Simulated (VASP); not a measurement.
Set up this calculation in VASP 6.6.1, as the native input.

```
Task                   : single point
Functional             : PBEsol
Potentials or basis    : VASP PAW PBE potentials, release 64 (Y_sv, Te)
Cutoff                 : 520 eV
k mesh                 : 12 × 12 × 12
Occupations            : fermi-dirac, width 0.05 eV
Spin                   : no spin polarisation
Dipole correction      : no
Further INCAR settings : ALGO = Normal; EDIFF = 1e-07; NBANDS = 16
```

The structure of YTe lies in POSCAR:

```
YTe
1.0
    0.0000000000      3.1084500000      3.0475000000
    3.1084500000      0.0000000000      3.0475000000
    3.1084500000      3.1084500000      0.0000000000
Y Te
1 1
Direct
    0.0000000000      0.0000000000      0.0000000000
    0.5000000000      0.5000000000      0.5000000000
```

This cell differs from its parent crystal: equal xx and yy strain of +2 %.

One way to write it, as run:

INCAR

```
  PREC = Accurate
  ENCUT = 520
  EDIFF = 1E-7
  ISMEAR = -1
  SIGMA = 0.05
  LREAL = False
  LASPH = True
  NELM = 80
  ALGO = Normal
  ISIF = 2
  LWAVE = False
  LCHARG = False
  GGA = PS
  NBANDS = 16
```

KPOINTS

```
Automatic mesh
0
Gamma
  12 12 12
```

Potentials or basis: VASP PAW PBE potentials, release 64 (Y_sv, Te).

Command:

```console
$ cat potpaw_PBE.64/Y_sv/POTCAR potpaw_PBE.64/Te/POTCAR > POTCAR
$ mpirun -np 1 vasp_std > vasp.out
```

It gave:

```
Pressure               : -2.8 GPa
Band gap on the k mesh : zero (an odd number of electrons rules out a gap without spin polarisation)
```

Caveat: the cell differs from its parent crystal (equal xx and yy strain of +2 %); the PAW data sets were made with another functional, which shifts forces and pressure a little; spin-orbit coupling is left out, which moves the levels of the heavy elements.

Wall time 61 s on 1 thread of Intel(R) Xeon(R) 6975P-C (Granite Rapids), with other jobs on the host, peak memory 0.33 GiB.
